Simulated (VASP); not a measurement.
# CaGe2Pd2 (I4/mmm) in VASP: a series of runs

Runs on CaGe2Pd2. Level: PBEsol. Tasks: single point.

All numbers are computed with VASP 6.6.1; they aren't measurements. Logs are shortened: lines on timing, memory, paths and dates and some standing lists are left out, and cuts for length are marked.

### Step 1. The cell of the first run

It takes space group I4/mmm (No. 139, tetragonal). The conventional cell has a = 4.270 Å, b = 4.270 Å, c = 10.093 Å, α = 90.00°, β = 90.00°, γ = 90.00°. Within 4.3 Å of Ca (site symmetry 4/mmm) lie 10 Ge at 3.27 to 3.80 Å and 8 Pd at 3.31 Å and 4 Ca at 4.27 Å. Ge (site symmetry 4mm) has 4 Pd at 2.49 Å and 1 Ge at 2.50 Å and 4 Ca at 3.27 Å within 3.3 Å. Pd (site symmetry -4m2) has 4 Ge at 2.49 Å and 4 Pd at 3.02 Å and 4 Ca at 3.31 Å within 3.4 Å.

### Step 2. Single point, PBEsol

Contents of INCAR:

```
SYSTEM = CaGe2Pd2
PREC = Accurate ; ENCUT = 500
EDIFF = 1E-6 ; ISMEAR = 0
SIGMA = 0.1 ; LREAL = .FALSE.
LASPH = .TRUE. ; NELM = 120
ALGO = Normal ; ISIF = 2
LWAVE = .FALSE. ; LCHARG = .FALSE.
GGA = PS ; NBANDS = 37
GGA_COMPAT = .FALSE.
```

Contents of KPOINTS:

```
regular mesh
0
G
  12 12 12
  0 0 0
```

Contents of POSCAR:

```
CaGe2Pd2
1.0
   -2.1350058148      2.1350058148      5.0466246900
    2.1350058148     -2.1350058148      5.0466246900
    2.1350058148      2.1350058148     -5.0466246900
Ca Ge Pd
1 2 2
Direct
    0.0000000000      0.0000000000      0.0000000000
    0.3761669893      0.3761669893      0.0000000000
    0.6238330107      0.6238330107      0.0000000000
    0.7500000000      0.2500000000      0.5000000000
    0.2500000000      0.7500000000      0.5000000000
```

Potentials or basis: VASP PAW PBE potentials, release 64 (Ca_sv, Ge_d, Pd).

Command:

```
$ cat potpaw_PBE.64/Ca_sv/POTCAR potpaw_PBE.64/Ge_d/POTCAR potpaw_PBE.64/Pd/POTCAR > POTCAR
$ mpirun -np 1 vasp_std > vasp.out
```

OUTCAR:

```text
SYSTEM = CaGe2Pd2
   PREC = Accurate
   ENCUT = 500
   EDIFF = 1E-6
   ISMEAR = 0
   LREAL = .FALSE.
   LASPH = .TRUE.
   NELM = 120
   ISIF = 2
   GGA = PS

 ion  position               nearest neighbor table
   1  0.000  0.000  0.000-   4 3.31   5 3.31   4 3.31   5 3.31   4 3.31   5 3.31   4 3.31   5 3.31

   2  0.376  0.376  0.000-   5 2.49   4 2.49   4 2.49   5 2.49   3 2.50
   3  0.624  0.624  0.000-   5 2.49   4 2.49   4 2.49   5 2.49   2 2.50
   4  0.750  0.250  0.500-   2 2.49   3 2.49   2 2.49   3 2.49   5 3.02   5 3.02   5 3.02   5 3.02
                             1 3.31   1 3.31   1 3.31   1 3.31
   5  0.250  0.750  0.500-   2 2.49   3 2.49   2 2.49   3 2.49   4 3.02   4 3.02   4 3.02   4 3.02
                             1 3.31   1 3.31   1 3.31   1 3.31

  LATTYP: Found a body centered tetragonal cell.
 ALAT       =     4.2700116296
 C/A-ratio  =     2.3637521992

  Lattice vectors:

 A1 = (  -2.1350058148,   2.1350058148,   5.0466246900)
 A2 = (   2.1350058148,  -2.1350058148,   5.0466246900)
 A3 = (   2.1350058148,   2.1350058148,  -5.0466246900)

Analysis of symmetry for initial positions (statically):
=====================================================================
 Subroutine PRICEL returns:
 Original cell was already a primitive cell.

 Routine SETGRP: Setting up the symmetry group for a
 body centered tetragonal supercell.

 Subroutine GETGRP returns: Found 16 space group operations
 (whereof 16 operations were pure point group operations)
 out of a pool of 16 trial point group operations.

The static configuration has the point symmetry D_4h.

Analysis of symmetry for dynamics (positions and initial velocities):
=====================================================================
 Subroutine PRICEL returns:
 Original cell was already a primitive cell.

 Routine SETGRP: Setting up the symmetry group for a
 body centered tetragonal supercell.

 Subroutine GETGRP returns: Found 16 space group operations
 (whereof 16 operations were pure point group operations)
 out of a pool of 16 trial point group operations.

The dynamic configuration has the point symmetry D_4h.

 Subroutine INISYM returns: Found 16 space group operations
 (whereof 16 operations are pure point group operations),
 and found     1 'primitive' translations

----------------------------------------------------------------------------------------

                                     Primitive cell

  volume of cell :      92.0151

  direct lattice vectors                    reciprocal lattice vectors
    -2.135005815  2.135005815  5.046624690     0.000000000  0.234191400  0.099076121
     2.135005815 -2.135005815  5.046624690     0.234191400  0.000000000  0.099076121
     2.135005815  2.135005815 -5.046624690     0.234191400  0.234191400  0.000000000

  length of vectors
     5.880894526  5.880894526  5.880894526     0.254286629  0.254286629  0.331196654

  position of ions in fractional coordinates (direct lattice)
     0.000000000  0.000000000  0.000000000
     0.376166989  0.376166989  0.000000000
     0.623833011  0.623833011  0.000000000
     0.750000000  0.250000000  0.500000000
     0.250000000  0.750000000  0.500000000

  ion indices of the primitive-cell ions
   primitive index   ion index
                 1           1
                 2           2
                 3           3
                 4           4
                 5           5

----------------------------------------------------------------------------------------

 KPOINTS: regular mesh

Automatic generation of k-mesh.
 Grid dimensions read from file:
 generate k-points for:   12   12   12

 Generating k-lattice:

  Cartesian coordinates                     Fractional coordinates (reciprocal lattice)
     0.000000000  0.019515950  0.008256343     0.083333333  0.000000000 -0.000000000
     0.019515950  0.000000000  0.008256343     0.000000000  0.083333333 -0.000000000
     0.019515950  0.019515950  0.000000000     0.000000000  0.000000000  0.083333333

  Length of vectors
     0.021190552  0.021190552  0.027599721

  Shift w.r.t. Gamma in fractional coordinates (k-lattice)
     0.000000000  0.000000000  0.000000000

 Subroutine IBZKPT returns following result:
 ===========================================

 Found    163 irreducible k-points:

 Following reciprocal coordinates:
            Coordinates               Weight
  0.000000  0.000000  0.000000      1.000000
  0.083333 -0.000000  0.000000      8.000000
  0.166667 -0.000000  0.000000      8.000000
  0.250000 -0.000000  0.000000      8.000000
  0.333333 -0.000000  0.000000      8.000000
  0.416667  0.000000 -0.000000      8.000000
[... 16 lines left out ...]
  0.500000  0.166667  0.000000     16.000000
 -0.416667  0.166667  0.000000     16.000000
 [... further k-points ...]
   k-points           NKPTS =    163   k-points in BZ     NKDIM =    163   number of bands    NBANDS=     37
   number of dos      NEDOS =    301   number of ions     NIONS =      5
   total plane-waves  NPLWV = 110592
   dimension x,y,z NGX =    48 NGY =   48 NGZ =   48
   dimension x,y,z NGXF=    96 NGYF=   96 NGZF=   96
   ions per type =               1   2   2
   NGX,Y,Z   is equivalent  to a cutoff of  13.57, 13.57, 13.57 a.u.
   NGXF,Y,Z  is equivalent  to a cutoff of  27.14, 27.14, 27.14 a.u.
 SYSTEM =  CaGe2Pd2
   PREC   = accura    normal or accurate (medium, high low for compatibility)
   ISTART =      0    job   : 0-new  1-cont  2-samecut
   ICHARG =      2    charge: 1-file 2-atom 10-const
   ISPIN  =      1    spin polarized calculation?
   LNONCOLLINEAR =      F non collinear calculations
   LSORBIT =      F    spin-orbit coupling
   LASPH  =      T    aspherical Exc in radial PAW
   ENCUT  =  500.0 eV  36.75 Ry    6.06 a.u.  10.72 10.72 10.72*2*pi/ulx,y,z
   NELM   =    120;   NELMIN=  2; NELMDL= -5     # of ELM steps
   EDIFF  = 0.1E-05   stopping-criterion for ELM
   LREAL  =      F    real-space projection
   EDIFFG = 0.1E-04   stopping-criterion for IOM
   NSW    =      0    number of steps for IOM
   IBRION =     -1    ionic relax: 0-MD 1-quasi-New 2-CG
   NFREE  =      0    steps in history (QN), initial steepest desc. (CG)
   ISIF   =      2    stress and relaxation
   ISYM   =      2    0-nonsym 1-usesym 2-fastsym
   POTIM  = 0.5000    time-step for ionic-motion
   TEBEG  =    0.0;   TEEND  =   0.0 temperature during run
   PSTRESS=    0.0 pullay stress
   NELECT =      58.0000    total number of electrons
   NUPDOWN=      -1.0000    fix difference up-down
   EMIN   =  10.00;   EMAX   =-10.00  energy-range for DOS
   EFERMI =   0.00;   METHOD = LEGACY
   ISMEAR =     0;   SIGMA  =   0.10  broadening in eV -4-tet -1-fermi 0-gaus
   EFERMI_NEDOS =   21; number of points for ismear=-14 and -15
   IALGO  =     38    algorithm
   IMIX   =      4    mixing-type and parameters
     AMIX     =   0.40;   BMIX     =  1.00
     AMIX_MAG =   1.60;   BMIX_MAG =  1.00
  volume/ion in A,a.u.               =      18.40       124.19
  Fermi-wavevector in a.u.,A,eV,Ry     =   1.403668  2.652548 26.807346  1.970284
  Thomas-Fermi vector in A             =   2.526307
   LORBIT       =      0    0 simple, 1 ext, 2 COOP (PROOUT), +10 PAW based schemes
   GGA     = PS    functional components
   LHFCALC =     F    Hartree Fock is set to
   AEXX    =    0.0000 exact exchange contribution
   IVDW    =     0    specifies the selected vdW correction
   LEPSILON=     F    determine dielectric tensor
   LRPA    =     F    only Hartree local field effects (RPA)
 non-spin polarized calculation
 Gauss-broadening in eV      SIGMA  =   0.10
  energy-cutoff  :      500.00
  volume of cell :       92.02
 maximum number of plane-waves:      2356
 NGX is ok and might be reduce to    48
   NGX = 21   NGY = 21   NGZ = 21

 number of electron      58.0000008 magnetization

 Free energy of the ion-electron system (eV)
  ---------------------------------------------------
  ext. energy  EPLUGINS =         0.00000000
  ---------------------------------------------------
  free energy    TOTEN  =       -27.64478099 eV

  energy without entropy =      -27.63023396  energy(sigma->0) =      -27.63750748

 E-fermi :   7.0329     XC(G=0): -11.4870

 val. band max:        7.0326127868   @ k =   0.5000   0.2500   0.0833
 cond. band min:       7.0331771073   @ k =  -0.4167   0.2500   0.0000
 fundamental gap:      0.0005643205
 Fermi energy:         7.0328576753

 k-point     1 :       0.0000    0.0000    0.0000
  band No.  band energies     occupation
      1     -33.6433      2.00000
      2     -17.4637      2.00000
      3     -17.3932      2.00000
      4     -17.3932      2.00000
      5     -17.3375      2.00000
      6     -17.3306      2.00000
[... 29 lines left out ...]
     36      11.7542      0.00000
     37      11.9724      0.00000

 k-point     2 :       0.0833   -0.0000    0.0000
  band No.  band energies     occupation
      1     -33.6432      2.00000
      2     -17.4637      2.00000
      3     -17.3935      2.00000
      4     -17.3933      2.00000
      5     -17.3375      2.00000
      6     -17.3304      2.00000
[... 29 lines left out ...]
     36      11.6583      0.00000
     37      11.9528      0.00000

 k-point     3 :       0.1667   -0.0000    0.0000
  band No.  band energies     occupation
      1     -33.6429      2.00000
      2     -17.4638      2.00000
      3     -17.3944      2.00000
      4     -17.3934      2.00000
      5     -17.3376      2.00000
      6     -17.3298      2.00000
[... 29 lines left out ...]
     36      11.7523      0.00000
     37      12.2364      0.00000

 k-point     4 :       0.2500   -0.0000    0.0000
  band No.  band energies     occupation
      1     -33.6425      2.00000
      2     -17.4638      2.00000
      3     -17.3955      2.00000
      4     -17.3935      2.00000
      5     -17.3376      2.00000
      6     -17.3291      2.00000
[... 29 lines left out ...]
     36      11.9575      0.00000
     37      12.0852      0.00000
[... 683 lines left out ...]
      1     -33.6413      2.00000
      2     -17.4639      2.00000
      3     -17.3979      2.00000
      4     -17.3951      2.00000
      5     -17.3374      2.00000
      6     -17.3273      2.00000
[... 29 lines left out ...]
     36      11.8142      0.00000
     37      12.4498      0.00000

 k-point    23 :       0.5000    0.1667    0.0000
  band No.  band energies     occupation
      1     -33.6412      2.00000
      2     -17.4638      2.00000
      3     -17.3982      2.00000
      4     -17.3950      2.00000
      5     -17.3371      2.00000
      6     -17.3273      2.00000
[... 29 lines left out ...]
     36      11.6706      0.00000
     37      12.4542      0.00000

 k-point    24 :      -0.4167    0.1667    0.0000
  band No.  band energies     occupation
      1     -33.6413      2.00000
      2     -17.4638      2.00000
      3     -17.3978      2.00000
      4     -17.3949      2.00000
      5     -17.3370      2.00000
      6     -17.3277      2.00000
[... 29 lines left out ...]
     36      11.7941      0.00000
     37      12.4142      0.00000

 [... further k-points ...]

------------------------ aborting loop because EDIFF is reached ----------------------------------------

  FORCE on cell =-STRESS in cart. coord.  units (eV):
  Direction    XX          YY          ZZ          XY          YZ          ZX
  --------------------------------------------------------------------------------------
  -------------------------------------------------------------------------------------
  Total        0.0581151      0.0581151      0.0668176      0.0000000     -0.0000000      0.0000000
  in kB        1.0119074      1.0119074      1.1634353      0.0000000     -0.0000000      0.0000000
  external PRESSURE =       1.0624167 kB  Pullay stress =       0.0000000 kB

 VOLUME and BASIS-vectors are now :
 -----------------------------------------------------------------------------
  energy-cutoff  :      500.00
  volume of cell :       92.02
      direct lattice vectors                 reciprocal lattice vectors
    -2.135005815  2.135005815  5.046624690     0.000000000  0.234191400  0.099076121
     2.135005815 -2.135005815  5.046624690     0.234191400  0.000000000  0.099076121
     2.135005815  2.135005815 -5.046624690     0.234191400  0.234191400  0.000000000

 POSITION                                       TOTAL-FORCE (eV/Angst)
 -----------------------------------------------------------------------------------
      0.00000      0.00000      0.00000        -0.000000     -0.000000      0.000000
      0.00000      0.00000      3.79675        -0.000000     -0.000000      0.014123
      0.00000      0.00000      6.29650         0.000000      0.000000     -0.014123
     -0.00000      2.13501      2.52331        -0.000000     -0.000000      0.000000
      2.13501     -0.00000      2.52331        -0.000000     -0.000000     -0.000000
 -----------------------------------------------------------------------------------
    total drift:                                0.000000     -0.000000      0.000000

  FREE ENERGIE OF THE ION-ELECTRON SYSTEM (eV)
  ---------------------------------------------------
  free  energy   TOTEN  =       -27.6447809871 eV

  energy  without entropy=      -27.6302339649  energy(sigma->0) =      -27.63750748
```

Run time: 32 min. Hardware: 1 thread of Intel Xeon 8259CL, shared host; peak memory 0.69 GiB.

What came out:

```
Free energy            : -27.6448 eV
Pressure               : 0.1 GPa
Largest force          : 0.014 eV/Å
Band gap on the k mesh : zero (bands 29 and 30 overlap by 1.82 eV)
```

Forces in eV/Å, atoms in the order of the input:
```
Ca   0.000  0.000  0.000
Ge   0.000  0.000  0.014
Ge   0.000  0.000 -0.014
Pd   0.000  0.000  0.000
Pd   0.000  0.000  0.000
```

Levels at points of the mesh, in eV from the Fermi level:
| k point | band 26 | band 27 | band 28 | band 29 | band 30 | band 31 | band 32 | band 33 |
| --- | --- | --- | --- | --- | --- | --- | --- | --- |
| (0.00, 0.00, 0.00) | -2.00 | -1.46 | -0.69 | -0.69 | 1.01 | 1.85 | 1.85 | 3.11 |
| (0.50, 0.00, 0.00) | -3.22 | -2.56 | -1.47 | 0.33 | 1.75 | 2.34 | 2.81 | 3.40 |
| (0.50, 0.50, 0.00) | -2.64 | -2.62 | -1.88 | -0.88 | -0.51 | -0.48 | 2.88 | 4.07 |
| (0.50, 0.50, 0.50) | -1.46 | -1.09 | -1.09 | 1.07 | 1.62 | 2.81 | 3.06 | 3.56 |

Caveat: the PAW data sets were made with another functional, which shifts forces and pressure a little.

### Step 3. Single point, PBEsol

Contents of INCAR:

```
PREC = Accurate ; ENCUT = 500
EDIFF = 1E-6 ; ISMEAR = -1
SIGMA = 0.15 ; LREAL = False
LASPH = True ; NELM = 120
ALGO = Normal ; ISIF = 2
LWAVE = False ; LCHARG = False
GGA = PS ; NBANDS = 37
GGA_COMPAT = False
```

Contents of KPOINTS:

```
regular mesh
0
Gamma
  12 12 12
```

Contents of POSCAR:

```
CaGe2Pd2
1.0
   -2.1303454000      2.1303454000      5.0659974358
    2.1303454000     -2.1303454000      5.0659974358
    2.1303454000      2.1303454000     -5.0659974358
Ca Ge Pd
1 2 2
Direct
    0.0000000000      0.0000000000      0.0000000000
    0.3768941179      0.3768941179      0.0000000000
    0.6231058821      0.6231058821      0.0000000000
    0.7500000000      0.2500000000      0.5000000000
    0.2500000000      0.7500000000      0.5000000000
```

Potentials or basis: VASP PAW PBE potentials, release 64 (Ca_sv, Ge_d, Pd).

Command:

```
$ cat potpaw_PBE.64/Ca_sv/POTCAR potpaw_PBE.64/Ge_d/POTCAR potpaw_PBE.64/Pd/POTCAR > POTCAR
$ mpirun -np 1 vasp_std > vasp.out
```

Wall time 28 min (1 thread of Intel Xeon 8259CL, shared host); peak memory 0.69 GiB.

It converged, with:

| Property | Result |
| --- | --- |
| Free energy | -27.7361 eV |
| Pressure | 0.1 GPa |
| Largest force | 0.013 eV/Å |
| Band gap on the k mesh | zero (bands 29 and 30 overlap by 1.74 eV) |

Forces on the atoms (eV/Å):
```
Ca   0.000  0.000  0.000
Ge   0.000  0.000  0.013
Ge   0.000  0.000 -0.013
Pd   0.000  0.000  0.000
Pd   0.000  0.000  0.000
```

Levels at points of the mesh, in eV from the Fermi level:
```
           k point  band 27  band 28  band 29  band 30  band 31  band 32
(0.00, 0.00, 0.00)    -1.46    -0.67    -0.67     1.02     1.83     1.83
(0.50, 0.00, 0.00)    -2.59    -1.49     0.31     1.72     2.32     2.83
(0.50, 0.50, 0.00)    -2.63    -1.90    -0.87    -0.51    -0.49     2.85
(0.50, 0.50, 0.50)    -1.08    -1.08     1.00     1.63     2.78     3.08
```

Caveat: the PAW data sets were made with another functional, which shifts forces and pressure a little.
